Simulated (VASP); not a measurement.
Here is a VASP 6.6.1 calculation.

INCAR

```
SYSTEM = LiTi2O4
ALGO = Normal
EDIFF = 1E-6
ENCUT = 520
GGA = PE
ISIF = 2
ISMEAR = 0
ISPIN = 2
LASPH = .True.
LCHARG = .False.
LMAXMIX = 4
LORBIT = 11
LREAL = .False.
LWAVE = .False.
MAGMOM = 0 0 1 1 1 1 0 0 0 0 0 0 0 0
NBANDS = 68
NELM = 150
PREC = Accurate
SIGMA = 0.1
```

KPOINTS

```
k-points
0
Gamma
  4 4 4
  0 0 0
```

POSCAR

```
LiTi2O4
1.0
    0.0000000000      4.1979384400      4.1979384400
    4.1979384400      0.0000000000      4.1979384400
    4.1979384400      4.1979384400      0.0000000000
Li Ti O
2 4 8
Direct
    0.7500000000      0.7500000000      0.7500000000
    0.5000000000      0.5000000000      0.5000000000
    0.1250000000      0.1250000000      0.1250000000
    0.1250000000      0.1250000000      0.6250000000
    0.1250000000      0.6250000000      0.1250000000
    0.6250000000      0.1250000000      0.1250000000
    0.3383157300      0.8872280700      0.8872280700
    0.3627719000      0.3627719000      0.3627719000
    0.9116842700      0.3627719000      0.3627719000
    0.8872280700      0.8872280700      0.3383157300
    0.8872280700      0.8872280700      0.8872280700
    0.3627719000      0.9116842700      0.3627719000
    0.3627719000      0.3627719000      0.9116842700
    0.8872280700      0.3383157300      0.8872280700
```

Potentials or basis: VASP PAW PBE potentials, release 64 (Li_sv, Ti_sv, O).

The run is started by

```bash
$ cat potpaw_PBE.64/Li_sv/POTCAR potpaw_PBE.64/Ti_sv/POTCAR potpaw_PBE.64/O/POTCAR > POTCAR
$ mpirun -np 1 vasp_std > vasp.out
```

Q: Predict the net moment.

A: 0.69 μB per cell.

Q: What does it give for the largest force?

A: 0.168 eV/Å.

Forces in eV/Å, atoms in the order of the input:
```
Li   0.000  0.000  0.000
Li   0.000  0.000  0.000
Ti   0.000  0.000  0.000
Ti   0.000  0.000  0.000
Ti   0.000  0.000  0.000
Ti   0.000  0.000  0.000
O   -0.097  0.097  0.097
O    0.097  0.097  0.097
O    0.097 -0.097 -0.097
O    0.097  0.097 -0.097
O   -0.097 -0.097 -0.097
O   -0.097  0.097 -0.097
O   -0.097 -0.097  0.097
O    0.097 -0.097  0.097
```

Timing: the PBE single point behind this (14 atoms in its input) took 4 min of wall time on one MPI rank of Intel Xeon Platinum 8259CL (Skylake/Cascade Lake). The host was shared with other jobs.
